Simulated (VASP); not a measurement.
# Sb2H8PtO4F12 (P1) in VASP: a series of runs

Runs on Sb2H8PtO4F12. Level: PBE. Tasks: single point.

All numbers are computed with VASP 6.6.1; they aren't measurements. Logs are shortened: lines on timing, memory, paths and dates and some standing lists are left out, and cuts for length are marked.

### 1 The crystal as given

The typed cell holds 27 atoms: a = 5.064 Å, b = 7.887 Å, c = 8.624 Å, α = 69.40°, β = 83.77°, γ = 75.82°.

The cell comes from a database or a generator and needn't be the stable form of this composition.

### 2 Single point, PBE

File INCAR:

```
  PREC = Accurate
  ENCUT = 520
  EDIFF = 1E-6
  ISMEAR = -1
  SIGMA = 0.05
  LREAL = Auto
  LASPH = True
  NELM = 100
  ALGO = Normal
  ISIF = 2
  LWAVE = False
  LCHARG = False
  GGA = PE
  NBANDS = 87
```

File KPOINTS:

```
regular mesh
0
Gamma
  2 1 1
```

File POSCAR:

```
Sb2H8PtO4F12
1.0
    5.0639660000      0.0000000000      0.0000000000
    1.9327960000      7.6468830000      0.0000000000
    0.9353400000      2.8930220000      8.0697540000
Sb H Pt O F
2 8 1 4 12
Direct
    0.3518207393      0.3320129949      0.3471233448
    0.6580464837      0.6749078841      0.6598838081
    0.5666780745      0.8660762665      0.0112395000
    0.7925398865      0.7326295915      0.1370425914
    0.2846384545      0.8316041239      0.2871462996
    1.0315673545     -0.0120841416      0.3138261712
   -0.0707127068      0.9106722211      0.7421291901
    0.9240775483      0.1371492961      0.6766749024
    0.3081971009      0.2341284715      0.8242754364
    0.3098248207      0.2272344865      0.9952100151
   -0.0116075065     -0.0027516516      0.0005328539
    0.6924269889      0.8603393847      0.0878961118
    0.1395114747      0.9392910478      0.2306761767
    0.8746834326      0.0272826856      0.7731958124
    0.2693572106      0.1497914463      0.9305364203
    0.2398664840      0.3886217012      0.1099042177
    0.6275736006      0.4567749768      0.2366367054
    0.5858647208      0.1080197241      0.3197990918
    0.0960001385      0.5687159329      0.3259207158
    0.5020520260      0.6958586393      0.4279436523
    0.0531942718      0.2113964324      0.4420209092
    0.9769353338      0.7748101635      0.5617023766
    0.4836800348      0.2862870919      0.5565101489
    0.8871412386      0.4171097703      0.6509492111
    0.4422626137      0.9047366374      0.6805287993
    0.3645948591      0.5449914407      0.7548557242
    0.8091041152      0.6500382330      0.8647475499
```

Potentials or basis: VASP PAW PBE potentials, release 64 (Sb, H, Pt, O, F).

Launch:

```sh
$ cat potpaw_PBE.64/Sb/POTCAR potpaw_PBE.64/H/POTCAR potpaw_PBE.64/Pt/POTCAR potpaw_PBE.64/O/POTCAR potpaw_PBE.64/F/POTCAR > POTCAR
$ mpirun -np 1 vasp_std > vasp.out
```

OUTCAR:

```text
PREC = Accurate
   ENCUT = 520
   EDIFF = 1E-6
   ISMEAR = -1
   LREAL = Auto
   LASPH = True
   NELM = 100
   ISIF = 2
   GGA = PE

 ion  position               nearest neighbor table
   1  0.352  0.332  0.347-  23 1.88  17 1.88  21 1.94  18 1.95  19 1.96  16 2.05
   2  0.658  0.675  0.660-  27 1.93  25 1.93  22 1.95  26 1.95  24 2.10  20 2.17
   3  0.567  0.866  0.011-  12 0.95
   4  0.793  0.733  0.137-  12 0.97
   5  0.285  0.832  0.287-  13 0.99
   6  0.032  0.988  0.314-  13 0.98
   7  0.929  0.911  0.742-  14 1.01
   8  0.924  0.137  0.677-  14 1.03
   9  0.308  0.234  0.824-  15 0.96
  10  0.310  0.227  0.995-  15 1.03
  11  0.988  0.997  0.001-  12 1.99  15 1.99  14 2.02  13 2.06
  12  0.692  0.860  0.088-   3 0.95   4 0.97  11 1.99
  13  0.140  0.939  0.231-   6 0.98   5 0.99  11 2.06
  14  0.875  0.027  0.773-   7 1.01   8 1.03  11 2.02
  15  0.269  0.150  0.931-   9 0.96  10 1.03  11 1.99
  16  0.240  0.389  0.110-   1 2.05
  17  0.628  0.457  0.237-   1 1.88
  18  0.586  0.108  0.320-   1 1.95
  19  0.096  0.569  0.326-   1 1.96
  20  0.502  0.696  0.428-   2 2.17
  21  0.053  0.211  0.442-   1 1.94
  22  0.977  0.775  0.562-   2 1.95
  23  0.484  0.286  0.557-   1 1.88
  24  0.887  0.417  0.651-   2 2.10
  25  0.442  0.905  0.681-   2 1.93
  26  0.365  0.545  0.755-   2 1.95
  27  0.809  0.650  0.865-   2 1.93

  LATTYP: Found a triclinic cell.
 ALAT       =    11.2087052631
 B/A-ratio  =     0.4517886661
 C/A-ratio  =     1.7752698652
 COS(alpha) =     0.0132188008
 COS(beta)  =     0.6332060200
 COS(gamma) =     0.7311402885

  Lattice vectors:

 A1 = (  -8.1951360000,   7.6468830000,   0.0000000000)
 A2 = (  -5.0639660000,   0.0000000000,   0.0000000000)
 A3 = (  -0.2630340000,  18.1867880000,   8.0697540000)

Analysis of symmetry for initial positions (statically):
=====================================================================
 Subroutine PRICEL returns:
 Original cell was already a primitive cell.

 Routine SETGRP: Setting up the symmetry group for a
 triclinic supercell.

 Subroutine GETGRP returns: Found  1 space group operations
 (whereof  1 operations were pure point group operations)
 out of a pool of  2 trial point group operations.

The static configuration has the point symmetry C_1 .

Analysis of symmetry for dynamics (positions and initial velocities):
=====================================================================
 Subroutine PRICEL returns:
 Original cell was already a primitive cell.

 Routine SETGRP: Setting up the symmetry group for a
 triclinic supercell.

 Subroutine GETGRP returns: Found  1 space group operations
 (whereof  1 operations were pure point group operations)
 out of a pool of  2 trial point group operations.

The dynamic configuration has the point symmetry C_1 .

 Subroutine INISYM returns: Found  1 space group operations
 (whereof  1 operations are pure point group operations),
 and found     1 'primitive' translations

----------------------------------------------------------------------------------------

                                     Primitive cell

  volume of cell :     312.4896

  direct lattice vectors                    reciprocal lattice vectors
     5.063966000  0.000000000  0.000000000     0.197473680 -0.049912669 -0.004994772
     1.932796000  7.646883000  0.000000000     0.000000000  0.130772238 -0.046882093
     0.935340000  2.893022000  8.069754000     0.000000000  0.000000000  0.123919515

  length of vectors
     5.063966000  7.887364578  8.623535634     0.203745126  0.138921952  0.123919515

  position of ions in fractional coordinates (direct lattice)
     0.351820739  0.332012995  0.347123345
     0.658046484  0.674907884  0.659883808
     0.566678074  0.866076267  0.011239500
     0.792539887  0.732629592  0.137042591
     0.284638454  0.831604124  0.287146300
     0.031567354  0.987915858  0.313826171
[... 19 lines left out ...]
     0.364594859  0.544991441  0.754855724
     0.809104115  0.650038233  0.864747550

  ion indices of the primitive-cell ions
   primitive index   ion index
                 1           1
                 2           2
                 3           3
                 4           4
                 5           5
                 6           6
[... 19 lines left out ...]
                26          26
                27          27

----------------------------------------------------------------------------------------

 KPOINTS: regular mesh

Automatic generation of k-mesh.
 Grid dimensions read from file:
 generate k-points for:    2    1    1

 Generating k-lattice:

  Cartesian coordinates                     Fractional coordinates (reciprocal lattice)
     0.098736840 -0.024956334 -0.002497386     0.500000000 -0.000000000 -0.000000000
     0.000000000  0.130772238 -0.046882093     0.000000000  1.000000000  0.000000000
     0.000000000  0.000000000  0.123919515     0.000000000  0.000000000  1.000000000

  Length of vectors
     0.101872563  0.138921952  0.123919515

  Shift w.r.t. Gamma in fractional coordinates (k-lattice)
     0.000000000  0.000000000  0.000000000

 Subroutine IBZKPT returns following result:
 ===========================================

 Found      2 irreducible k-points:

 Following reciprocal coordinates:
            Coordinates               Weight
  0.000000  0.000000  0.000000      1.000000
  0.500000 -0.000000  0.000000      1.000000
   k-points           NKPTS =      2   k-points in BZ     NKDIM =      2   number of bands    NBANDS=     87
   number of dos      NEDOS =    301   number of ions     NIONS =     27
   total plane-waves  NPLWV = 153600
   dimension x,y,z NGX =    40 NGY =   60 NGZ =   64
   dimension x,y,z NGXF=    80 NGYF=  120 NGZF=  128
   ions per type =               2   8   1   4  12
   NGX,Y,Z   is equivalent  to a cutoff of  13.13, 12.65, 12.34 a.u.
   NGXF,Y,Z  is equivalent  to a cutoff of  26.26, 25.29, 24.68 a.u.
 SYSTEM =  unknown system
   PREC   = accura    normal or accurate (medium, high low for compatibility)
   ISTART =      0    job   : 0-new  1-cont  2-samecut
   ICHARG =      2    charge: 1-file 2-atom 10-const
   ISPIN  =      1    spin polarized calculation?
   LNONCOLLINEAR =      F non collinear calculations
   LSORBIT =      F    spin-orbit coupling
   LASPH  =      T    aspherical Exc in radial PAW
   ENCUT  =  520.0 eV  38.22 Ry    6.18 a.u.   9.42 14.67 16.03*2*pi/ulx,y,z
   NELM   =    100;   NELMIN=  2; NELMDL= -5     # of ELM steps
   EDIFF  = 0.1E-05   stopping-criterion for ELM
   LREAL  =      T    real-space projection
   EDIFFG = 0.1E-04   stopping-criterion for IOM
   NSW    =      0    number of steps for IOM
   IBRION =     -1    ionic relax: 0-MD 1-quasi-New 2-CG
   NFREE  =      0    steps in history (QN), initial steepest desc. (CG)
   ISIF   =      2    stress and relaxation
   ISYM   =      2    0-nonsym 1-usesym 2-fastsym
   POTIM  = 0.5000    time-step for ionic-motion
   TEBEG  =    0.0;   TEEND  =   0.0 temperature during run
   PSTRESS=    0.0 pullay stress
   NELECT =     136.0000    total number of electrons
   NUPDOWN=      -1.0000    fix difference up-down
   EMIN   =  10.00;   EMAX   =-10.00  energy-range for DOS
   EFERMI =   0.00;   METHOD = LEGACY
   ISMEAR =    -1;   SIGMA  =   0.05  broadening in eV -4-tet -1-fermi 0-gaus
   EFERMI_NEDOS =   21; number of points for ismear=-14 and -15
   IALGO  =     38    algorithm
   IMIX   =      4    mixing-type and parameters
     AMIX     =   0.40;   BMIX     =  1.00
     AMIX_MAG =   1.60;   BMIX_MAG =  1.00
  volume/ion in A,a.u.               =      11.57        78.10
  Fermi-wavevector in a.u.,A,eV,Ry     =   1.240631  2.344453 20.941615  1.539165
  Thomas-Fermi vector in A             =   2.375063
   LORBIT       =      0    0 simple, 1 ext, 2 COOP (PROOUT), +10 PAW based schemes
   GGA     = PE    functional components
   LHFCALC =     F    Hartree Fock is set to
   AEXX    =    0.0000 exact exchange contribution
   IVDW    =     0    specifies the selected vdW correction
   LEPSILON=     F    determine dielectric tensor
   LRPA    =     F    only Hartree local field effects (RPA)
 non-spin polarized calculation
  energy-cutoff  :      520.00
  volume of cell :      312.49
 maximum number of plane-waves:      8439
 NGX is ok and might be reduce to    40
   NGX = 19   NGY = 29   NGZ = 33

 number of electron     135.9999990 magnetization

 Free energy of the ion-electron system (eV)
  ---------------------------------------------------
  ext. energy  EPLUGINS =         0.00000000
  ---------------------------------------------------
  free energy    TOTEN  =      -125.08277438 eV

  energy without entropy =     -125.08277404  energy(sigma->0) =     -125.08277421

 E-fermi :   0.6139     XC(G=0):  -8.7244

 val. band max:       -0.1733958873   @ k =   0.0000   0.0000   0.0000
 cond. band min:       1.3852742969   @ k =   0.0000   0.0000   0.0000
 fundamental gap:      1.5586701841
 Fermi energy:         0.6139374820

 k-point     1 :       0.0000    0.0000    0.0000
  band No.  band energies     occupation
      1     -23.4232      2.00000
      2     -23.1809      2.00000
      3     -22.6751      2.00000
      4     -22.4901      2.00000
      5     -22.4255      2.00000
      6     -22.3036      2.00000
[... 72 lines left out ...]
     79       8.3207      0.00000
     80       8.8535      0.00000

 k-point     2 :       0.5000   -0.0000    0.0000
  band No.  band energies     occupation
      1     -23.3357      2.00000
      2     -23.1083      2.00000
      3     -22.7736      2.00000
      4     -22.5360      2.00000
      5     -22.4798      2.00000
      6     -22.2874      2.00000
[... 72 lines left out ...]
     79       8.0167      0.00000
     80       8.2703      0.00000
 [bands above 80 left out]

------------------------ aborting loop because EDIFF is reached ----------------------------------------

  FORCE on cell =-STRESS in cart. coord.  units (eV):
  Direction    XX          YY          ZZ          XY          YZ          ZX
  --------------------------------------------------------------------------------------
  -------------------------------------------------------------------------------------
  Total       -0.3454098     -7.8169411     -2.4696012      0.6403856     -3.5690149     -1.8754254
  in kB       -1.7709638    -40.0785406    -12.6619879      3.2833456    -18.2988343     -9.6155662
  external PRESSURE =     -18.1704974 kB  Pullay stress =       0.0000000 kB

 VOLUME and BASIS-vectors are now :
 -----------------------------------------------------------------------------
  energy-cutoff  :      520.00
  volume of cell :      312.49
      direct lattice vectors                 reciprocal lattice vectors
     5.063966000  0.000000000  0.000000000     0.197473680 -0.049912669 -0.004994772
     1.932796000  7.646883000  0.000000000     0.000000000  0.130772238 -0.046882093
     0.935340000  2.893022000  8.069754000     0.000000000  0.000000000  0.123919515

 POSITION                                       TOTAL-FORCE (eV/Angst)
 -----------------------------------------------------------------------------------
      2.74800      3.54310      2.80120        -1.261551      0.096011     -2.648445
      5.25400      7.07000      5.32510        -0.636092     -3.315479     -1.532546
      4.55410      6.65530      0.09070        -1.006932     -0.352255     -1.303035
      5.55760      5.99880      1.10590        -0.285391     -0.811916      0.571261
      3.31730      7.18990      2.31720         0.050350     -0.260551      0.292834
      2.36283      8.46238      2.53250        -0.212403     -0.189534     -0.241215
[... 19 lines left out ...]
      3.60570      6.35130      6.09150         1.178870      0.405424      0.027649
      6.16250      7.47250      6.97830        -0.328884     -0.313528     -0.028424
 -----------------------------------------------------------------------------------
    total drift:                                0.006246     -0.000370     -0.014487

  FREE ENERGIE OF THE ION-ELECTRON SYSTEM (eV)
  ---------------------------------------------------
  free  energy   TOTEN  =      -125.0827743782 eV

  energy  without entropy=     -125.0827740429  energy(sigma->0) =     -125.08277421
```

Wall time 1.9 min (1 thread of Intel Xeon Platinum 8488C (Sapphire Rapids), shared host); peak memory 0.39 GiB.

Results:

```
Free energy            : -125.0828 eV
Pressure               : -1.8 GPa
Largest force          : 3.708 eV/Å
Band gap on the k mesh : 1.56 eV, direct
```

Forces on the atoms (eV/Å):
```
Sb  -1.262  0.096 -2.648
Sb  -0.636 -3.315 -1.533
H   -1.007 -0.352 -1.303
H   -0.285 -0.812  0.571
H    0.050 -0.261  0.293
H   -0.212 -0.190 -0.241
H    0.323  1.230  0.328
H   -0.611 -0.858  0.987
H   -0.477 -0.274 -1.941
H   -1.141 -0.622  0.763
Pt   0.483  0.285  0.313
O    1.294  0.051  1.423
O   -0.610  1.014 -0.529
O    0.435  0.225 -1.348
O    2.011  1.320  0.889
F    0.149 -0.424  1.151
F    0.547  0.453 -0.200
F   -0.266  0.261  0.410
F    0.385 -0.632  0.038
F    1.357  0.936  1.949
F    0.387 -0.346  0.000
F   -1.103  0.392 -0.041
F   -0.049  0.061  0.635
F   -0.532  2.229  0.487
F   -0.080 -0.558 -0.452
F    1.179  0.405  0.028
F   -0.329 -0.314 -0.028
```

Stress tensor (GPa, compression positive):
```
-0.18  0.33 -0.96
 0.33 -4.01 -1.83
-0.96 -1.83 -1.27
```

Caveat: the k mesh is coarse (spacing up to 0.87 Å⁻¹), so the values aren't converged; spin-orbit coupling is left out, which moves the levels of the heavy elements; an odd mesh through Γ misses points on the zone boundary, where band edges often lie; forces of over 1 eV/Å show positions far from the minimum, so gaps and moduli don't describe the material at rest.

[end of part 1 of 2]
